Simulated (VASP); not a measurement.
# RuW (P-6m2) in VASP: single point with r2SCAN

Aim: the single point of RuW with r2SCAN.

Everything below comes from runs of VASP 6.6.1. Logs are shortened: lines on timing, memory, paths and dates and some standing lists are left out, and cuts for length are marked.

**1. The cell of the first run**

The structure is hexagonal, space group P-6m2 (No. 187). The conventional cell has a = 2.767 Å, b = 2.767 Å, c = 4.462 Å, α = 90.00°, β = 90.00°, γ = 120.00°. Within 3.6 Å of Ru (site symmetry -6m2) lie 6 W at 2.74 Å and 6 Ru at 2.77 Å. W (site symmetry -6m2) has 6 Ru at 2.74 Å and 6 W at 2.77 Å within 3.6 Å.

**2. Single point, r2SCAN**

The input, POSCAR:

```
RuW
1.0
    2.7668085886      0.0000000000      0.0000000000
   -1.3834042943      2.3961265251      0.0000000000
    0.0000000000      0.0000000000      4.4622399400
Ru W
1 1
Direct
    0.0000000000      0.0000000000      0.5000000000
    0.6666666667      0.3333333333      0.0000000000
```

The input, INCAR.step1:

```
SYSTEM = RuW
PREC     = Accurate       ! precision mode
ENCUT    = 550            ! plane-wave cutoff, eV
ISMEAR   = 0              ! smearing method
SIGMA    = 0.15           ! smearing width, eV
LREAL    = .False.        ! projectors in reciprocal space
LASPH    = .True.         ! aspherical terms in the spheres
NELM     = 120            ! most SCF steps
NBANDS   = 21             ! bands
GGA      = PE             ! functional
ALGO     = Normal         ! electronic algorithm
EDIFF    = 1E-5           ! SCF threshold, eV
LWAVE    = .True.         ! write WAVECAR
LCHARG   = .False.        ! write CHGCAR
GGA_COMPAT= .False.
```

The input, INCAR.step2:

```
SYSTEM = RuW
PREC     = Accurate       ! precision mode
ENCUT    = 550            ! plane-wave cutoff, eV
EDIFF    = 1E-6           ! SCF threshold, eV
ISMEAR   = 0              ! smearing method
SIGMA    = 0.15           ! smearing width, eV
LREAL    = .False.        ! projectors in reciprocal space
LASPH    = .True.         ! aspherical terms in the spheres
NELM     = 120            ! most SCF steps
ALGO     = Normal         ! electronic algorithm
ISIF     = 2              ! what is computed and relaxed
LWAVE    = .False.        ! write WAVECAR
LCHARG   = .False.        ! write CHGCAR
METAGGA  = R2SCAN         ! meta-GGA
LMIXTAU  = .True.       
NBANDS   = 21             ! bands
ISTART   = 1            
GGA_COMPAT= .False.
```

The input, KPOINTS:

```
regular mesh
0
Gamma
  21 21 12
  0 0 0
```

Potentials or basis: VASP PAW PBE potentials, release 64 (Ru_pv, W_sv).

Command:

```sh
> cat potpaw_PBE.64/Ru_pv/POTCAR potpaw_PBE.64/W_sv/POTCAR > POTCAR
> cp INCAR.step1 INCAR
> mpirun -np 1 vasp_std > vasp.out
> cp INCAR.step2 INCAR
> mpirun -np 1 vasp_std > vasp.out
```

OUTCAR:

```text
SYSTEM = RuW
   PREC = Accurate
   ENCUT = 550
   EDIFF = 1E-6
   ISMEAR = 0
   LREAL = .False.
   LASPH = .True.
   NELM = 120
   ISIF = 2
   METAGGA = R2SCAN
   ISTART = 1

 ion  position               nearest neighbor table
   1  0.000  0.000  0.500-   2 2.74   2 2.74   2 2.74   2 2.74   2 2.74   2 2.74
   2  0.667  0.333  0.000-   1 2.74   1 2.74   1 2.74   1 2.74   1 2.74   1 2.74

  LATTYP: Found a hexagonal cell.
 ALAT       =     2.7668085886
 C/A-ratio  =     1.6127750790

  Lattice vectors:

 A1 = (   2.7668085886,   0.0000000000,   0.0000000000)
 A2 = (  -1.3834042943,   2.3961265251,   0.0000000000)
 A3 = (   0.0000000000,   0.0000000000,   4.4622399400)

Analysis of symmetry for initial positions (statically):
=====================================================================
 Subroutine PRICEL returns:
 Original cell was already a primitive cell.

 Routine SETGRP: Setting up the symmetry group for a
 hexagonal supercell.

 Subroutine GETGRP returns: Found 12 space group operations
 (whereof 12 operations were pure point group operations)
 out of a pool of 24 trial point group operations.

The static configuration has the point symmetry D_3h.

Analysis of symmetry for dynamics (positions and initial velocities):
=====================================================================
 Subroutine PRICEL returns:
 Original cell was already a primitive cell.

 Routine SETGRP: Setting up the symmetry group for a
 hexagonal supercell.

 Subroutine GETGRP returns: Found 12 space group operations
 (whereof 12 operations were pure point group operations)
 out of a pool of 24 trial point group operations.

The dynamic configuration has the point symmetry D_3h.

 Subroutine INISYM returns: Found 12 space group operations
 (whereof 12 operations are pure point group operations),
 and found     1 'primitive' translations

----------------------------------------------------------------------------------------

                                     Primitive cell

  volume of cell :      29.5830

  direct lattice vectors                    reciprocal lattice vectors
     2.766808589  0.000000000  0.000000000     0.361427243  0.208670116  0.000000000
    -1.383404294  2.396126525  0.000000000     0.000000000  0.417340232  0.000000000
     0.000000000  0.000000000  4.462239940     0.000000000  0.000000000  0.224102696

  length of vectors
     2.766808589  2.766808589  4.462239940     0.417340232  0.417340232  0.224102696

  position of ions in fractional coordinates (direct lattice)
     0.000000000  0.000000000  0.500000000
     0.666666667  0.333333333  0.000000000

  ion indices of the primitive-cell ions
   primitive index   ion index
                 1           1
                 2           2

----------------------------------------------------------------------------------------

 KPOINTS: regular mesh

Automatic generation of k-mesh.
 Grid dimensions read from file:
 generate k-points for:   21   21   12

 Generating k-lattice:

  Cartesian coordinates                     Fractional coordinates (reciprocal lattice)
     0.017210821  0.009936672  0.000000000     0.047619048  0.000000000  0.000000000
     0.000000000  0.019873344  0.000000000     0.000000000  0.047619048  0.000000000
     0.000000000  0.000000000  0.018675225     0.000000000  0.000000000  0.083333333

  Length of vectors
     0.019873344  0.019873344  0.018675225

  Shift w.r.t. Gamma in fractional coordinates (k-lattice)
     0.000000000  0.000000000  0.000000000

 Subroutine IBZKPT returns following result:
 ===========================================

 Found    336 irreducible k-points:

 Following reciprocal coordinates:
            Coordinates               Weight
  0.000000  0.000000  0.000000      1.000000
  0.047619  0.000000  0.000000      6.000000
  0.095238  0.000000  0.000000      6.000000
  0.142857  0.000000  0.000000      6.000000
  0.190476  0.000000  0.000000      6.000000
  0.238095 -0.000000  0.000000      6.000000
[... 16 lines left out ...]
  0.142857  0.095238  0.000000     12.000000
  0.190476  0.095238  0.000000     12.000000
 [... further k-points ...]
   k-points           NKPTS =    336   k-points in BZ     NKDIM =    336   number of bands    NBANDS=     21
   number of dos      NEDOS =    301   number of ions     NIONS =      2
   total plane-waves  NPLWV =  20736
   dimension x,y,z NGX =    24 NGY =   24 NGZ =   36
   dimension x,y,z NGXF=    48 NGYF=   48 NGZF=   72
   ions per type =               1   1
   NGX,Y,Z   is equivalent  to a cutoff of  14.42, 14.42, 13.41 a.u.
   NGXF,Y,Z  is equivalent  to a cutoff of  28.84, 28.84, 26.82 a.u.
 SYSTEM =  RuW
   PREC   = accura    normal or accurate (medium, high low for compatibility)
   ISTART =      1    job   : 0-new  1-cont  2-samecut
   ICHARG =      0    charge: 1-file 2-atom 10-const
   ISPIN  =      1    spin polarized calculation?
   LNONCOLLINEAR =      F non collinear calculations
   LSORBIT =      F    spin-orbit coupling
   LASPH  =      T    aspherical Exc in radial PAW
   ENCUT  =  550.0 eV  40.42 Ry    6.36 a.u.   5.29  5.29  8.53*2*pi/ulx,y,z
   NELM   =    120;   NELMIN=  2; NELMDL=  0     # of ELM steps
   EDIFF  = 0.1E-05   stopping-criterion for ELM
   LREAL  =      F    real-space projection
   EDIFFG = 0.1E-04   stopping-criterion for IOM
   NSW    =      0    number of steps for IOM
   IBRION =     -1    ionic relax: 0-MD 1-quasi-New 2-CG
   NFREE  =      0    steps in history (QN), initial steepest desc. (CG)
   ISIF   =      2    stress and relaxation
   ISYM   =      2    0-nonsym 1-usesym 2-fastsym
   POTIM  = 0.5000    time-step for ionic-motion
   TEBEG  =    0.0;   TEEND  =   0.0 temperature during run
   PSTRESS=    0.0 pullay stress
   NELECT =      28.0000    total number of electrons
   NUPDOWN=      -1.0000    fix difference up-down
   EMIN   =  10.00;   EMAX   =-10.00  energy-range for DOS
   EFERMI =   0.00;   METHOD = LEGACY
   ISMEAR =     0;   SIGMA  =   0.15  broadening in eV -4-tet -1-fermi 0-gaus
   EFERMI_NEDOS =   21; number of points for ismear=-14 and -15
   IALGO  =     38    algorithm
   IMIX   =      4    mixing-type and parameters
     AMIX     =   0.40;   BMIX     =  1.00
     AMIX_MAG =   1.60;   BMIX_MAG =  1.00
  volume/ion in A,a.u.               =      14.79        99.82
  Fermi-wavevector in a.u.,A,eV,Ry     =   1.607362  3.037473 35.152165  2.583611
  Thomas-Fermi vector in A             =   2.703402
   LORBIT       =      0    0 simple, 1 ext, 2 COOP (PROOUT), +10 PAW based schemes
   METAGGA = R2SCAN    functional components
   LHFCALC =     F    Hartree Fock is set to
   AEXX    =    0.0000 exact exchange contribution
   IVDW    =     0    specifies the selected vdW correction
   LEPSILON=     F    determine dielectric tensor
   LRPA    =     F    only Hartree local field effects (RPA)
 non-spin polarized calculation
 Gauss-broadening in eV      SIGMA  =   0.15
  energy-cutoff  :      550.00
  volume of cell :       29.58
 maximum number of plane-waves:       885
 NGX is ok and might be reduce to    24
   NGX = 11   NGY = 11   NGZ = 17

 number of electron      28.0000001 magnetization

 Free energy of the ion-electron system (eV)
  ---------------------------------------------------
  ext. energy  EPLUGINS =         0.00000000
  ---------------------------------------------------
  free energy    TOTEN  =       -76.52113334 eV

  energy without entropy =      -76.50513448  energy(sigma->0) =      -76.51313391

 E-fermi :  11.4014     XC(G=0): -15.1216

 val. band max:       11.4013284882   @ k =   0.2857   0.0000   0.3333
 cond. band min:      11.4109417203   @ k =   0.3333   0.0952   0.2500
 fundamental gap:      0.0096132321
 Fermi energy:        11.4013547084

 k-point     1 :       0.0000    0.0000    0.0000
  band No.  band energies     occupation
      1     -64.1563      2.00000
      2     -32.4951      2.00000
      3     -32.1330      2.00000
      4     -32.1330      2.00000
      5     -27.7492      2.00000
      6     -27.0727      2.00000
[... 13 lines left out ...]
     20      20.4732      0.00000
     21      22.4851      0.00000

 k-point     2 :       0.0476    0.0000    0.0000
  band No.  band energies     occupation
      1     -64.1537      2.00000
      2     -32.4917      2.00000
      3     -32.1478      2.00000
      4     -32.1365      2.00000
      5     -27.7471      2.00000
      6     -27.1023      2.00000
[... 13 lines left out ...]
     20      20.4732      0.00000
     21      22.4747      0.00000

 k-point     3 :       0.0952    0.0000    0.0000
  band No.  band energies     occupation
      1     -64.1462      2.00000
      2     -32.4815      2.00000
      3     -32.1908      2.00000
      4     -32.1467      2.00000
      5     -27.7410      2.00000
      6     -27.1879      2.00000
[... 13 lines left out ...]
     20      20.4732      0.00000
     21      22.4322      0.00000

 k-point     4 :       0.1429    0.0000    0.0000
  band No.  band energies     occupation
      1     -64.1343      2.00000
      2     -32.4656      2.00000
      3     -32.2579      2.00000
      4     -32.1627      2.00000
      5     -27.7314      2.00000
      6     -27.3204      2.00000
[... 13 lines left out ...]
     20      20.4732      0.00000
     21      22.3382      0.00000

 k-point     5 :       0.1905    0.0000    0.0000
  band No.  band energies     occupation
      1     -64.1192      2.00000
      2     -32.4454      2.00000
      3     -32.3426      2.00000
      4     -32.1830      2.00000
      5     -27.7192      2.00000
      6     -27.4861      2.00000
[... 13 lines left out ...]
     20      20.4732      0.00000
     21      22.1867      0.00000
[... 382 lines left out ...]
     20      20.4737      0.00000
     21      22.8448      0.00000

 k-point    22 :       0.0952    0.0952    0.0000
  band No.  band energies     occupation
      1     -64.1276      2.00000
      2     -32.4566      2.00000
      3     -32.2917      2.00000
      4     -32.1756      2.00000
      5     -27.7260      2.00000
      6     -27.3866      2.00000
[... 13 lines left out ...]
     20      20.4732      0.00000
     21      22.2806      0.00000

 k-point    23 :       0.1429    0.0952    0.0000
  band No.  band energies     occupation
      1     -64.1131      2.00000
      2     -32.4373      2.00000
      3     -32.3681      2.00000
      4     -32.1994      2.00000
      5     -27.7142      2.00000
      6     -27.5352      2.00000
[... 13 lines left out ...]
     20      20.4732      0.00000
     21      22.1397      0.00000

 k-point    24 :       0.1905    0.0952    0.0000
  band No.  band energies     occupation
      1     -64.0967      2.00000
      2     -32.4531      2.00000
      3     -32.4154      2.00000
      4     -32.2263      2.00000
      5     -27.7009      2.00000
      6     -27.6990      2.00000
[... 13 lines left out ...]
     20      20.4732      0.00000
     21      21.9780      0.00000

 [... further k-points ...]

------------------------ aborting loop because EDIFF is reached ----------------------------------------

  FORCE on cell =-STRESS in cart. coord.  units (eV):
  Direction    XX          YY          ZZ          XY          YZ          ZX
  --------------------------------------------------------------------------------------
  -------------------------------------------------------------------------------------
  Total        0.0827775      0.0827775     -0.2709197      0.0000000      0.0000000     -0.0000000
  in kB        4.4831276      4.4831276    -14.6726760      0.0000000      0.0000000     -0.0000000
  external PRESSURE =      -1.9021403 kB  Pullay stress =       0.0000000 kB

 VOLUME and BASIS-vectors are now :
 -----------------------------------------------------------------------------
  energy-cutoff  :      550.00
  volume of cell :       29.58
      direct lattice vectors                 reciprocal lattice vectors
     2.766808589  0.000000000  0.000000000     0.361427243  0.208670116  0.000000000
    -1.383404294  2.396126525  0.000000000     0.000000000  0.417340232  0.000000000
     0.000000000  0.000000000  4.462239940     0.000000000  0.000000000  0.224102696

 POSITION                                       TOTAL-FORCE (eV/Angst)
 -----------------------------------------------------------------------------------
      0.00000      0.00000      2.23112         0.000000     -0.000000      0.000000
      1.38340      0.79871      0.00000        -0.000000      0.000000      0.000000
 -----------------------------------------------------------------------------------
    total drift:                               -0.000000      0.000000      0.000000

  FREE ENERGIE OF THE ION-ELECTRON SYSTEM (eV)
  ---------------------------------------------------
  free  energy   TOTEN  =       -76.5211333354 eV

  energy  without entropy=      -76.5051344762  energy(sigma->0) =      -76.51313391
```

Run time: 21 min. Hardware: 1 thread of Oxide Virtual Turin-like, shared host; peak memory 0.3 GiB.

Results:

```
Free energy            : -76.5211 eV
Pressure               : -0.2 GPa
Band gap on the k mesh : zero (bands 14 and 15 overlap by 3.01 eV)
```

Caveat: the PAW data sets were made with another functional, which shifts forces and pressure a little; spin-orbit coupling is left out, which moves the levels of the heavy elements.
